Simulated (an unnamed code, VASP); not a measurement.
One calculation of Li2Pt, two programs

```
Li Pt
1.0
     4.26810    0.00000    0.00000
    -2.13405    3.69628    0.00000
     0.00000    0.00000    2.71319
Li Pt
2 1
Direct
  0.33333 0.66667 0.50000
  0.66667 0.33333 0.50000
  0.00000 0.00000 0.00000
```

Change from the starting cell: volume scaled by 1.06, PAW files.

Alike in both runs: task electric field gradients; functional LDA; k mesh 9 × 9 × 12; occupations fermi-dirac, width 0.03 eV; no spin polarisation.

```csv
,VASP,unnamed code
version,VASP 6.6.1,unnamed code
potentials or method,"VASP PAW LDA potentials, release 64 (Li_sv, Pt)","PAW with the unnamed code's default frozen-core files, scalar-relativistic"
plane-wave cutoff (eV),520,420
valence electrons in the cell,16,24
```

|  | VASP | unnamed code | unnamed code less VASP |
| --- | --- | --- | --- |
| Vzz of the field gradient on the site that differs most (V/Å²) | -270.9 | -202.2 | +68.68 |

The two sets of potentials don't hold the same shells in valence. The unnamed code warned: «gradients_without_spin_orbit».

 Spin-orbit coupling is left out, which matters for the levels of Pt.

Run times:

- unnamed code: 5.1 s of wall time on 1 thread of an Arm Neoverse V1, started by `dft run input.yaml --threads 1 --pin off --max-ram 4096MiB --backend cpu --events-out ev --progress --plain --runs-dir out`.

Each run was timed once on a host shared with other jobs, which can slow it. A run may also have computed things that aren't shown. The unnamed code was a development build. These times show the scale of the cost.
